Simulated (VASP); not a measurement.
**CdPbS2: single point with PBEsol**

CdPbS2:

```xyz
4
Lattice="4.0916 0.0000 0.0000 0.0000 4.0916 0.0000 0.0000 0.0000 5.7944" Properties=species:S:1:pos:R:3 pbc="T T T"
Cd    4.0771    0.0160    5.7769
Pb    2.0506    2.0615    2.9079
S     0.0246    4.0791    2.9182
S     2.0402    2.0640    5.7632
```

```json
{
  "Program": "VASP 6.6.1",
  "Task": "single point",
  "Functional": "PBEsol",
  "Potentials or basis": "VASP PAW PBE potentials, release 64 (Cd, Pb_d, S)",
  "Cutoff": "500 eV",
  "k mesh": "3 × 3 × 3",
  "Occupations": "fermi-dirac, width 0.05 eV",
  "Spin": "no spin polarisation"
}
```

```json
{
 "Pressure": "-3.9 GPa",
 "Largest force": "0.119 eV/Å",
 "Band gap on the k mesh": "zero (bands 19 and 20 overlap by 0.29 eV)"
}
```

Forces on the atoms (eV/Å):
```
Cd  -0.002  0.001 -0.002
Pb   0.019 -0.039 -0.062
S   -0.047  0.059 -0.049
S    0.029 -0.021  0.113
```

Stress tensor (GPa, compression positive):
```
-3.43 -0.02  0.00
-0.02 -3.43  0.00
 0.00  0.00 -4.97
```

Levels at points of the mesh, in eV from the Fermi level:
| k point | band 15 | band 16 | band 17 | band 18 | band 19 | band 20 | band 21 | band 22 | band 23 | band 24 |
| --- | --- | --- | --- | --- | --- | --- | --- | --- | --- | --- |
| (0.00, 0.00, 0.00) | -2.60 | -2.60 | -1.23 | -1.15 | -1.15 | -0.39 | 4.94 | 6.72 | 6.72 | 6.74 |

It took 64 s on 1 thread of Intel Xeon 8481C (shared host), peak memory 0.19 GiB.

Caveat: the k points lie up to 0.51 Å⁻¹ apart; semilocal functionals underestimate gaps, and a narrow one can read as zero; the PAW data sets were made with another functional, which shifts forces and pressure a little; spin-orbit coupling is left out, which moves the levels of the heavy elements.
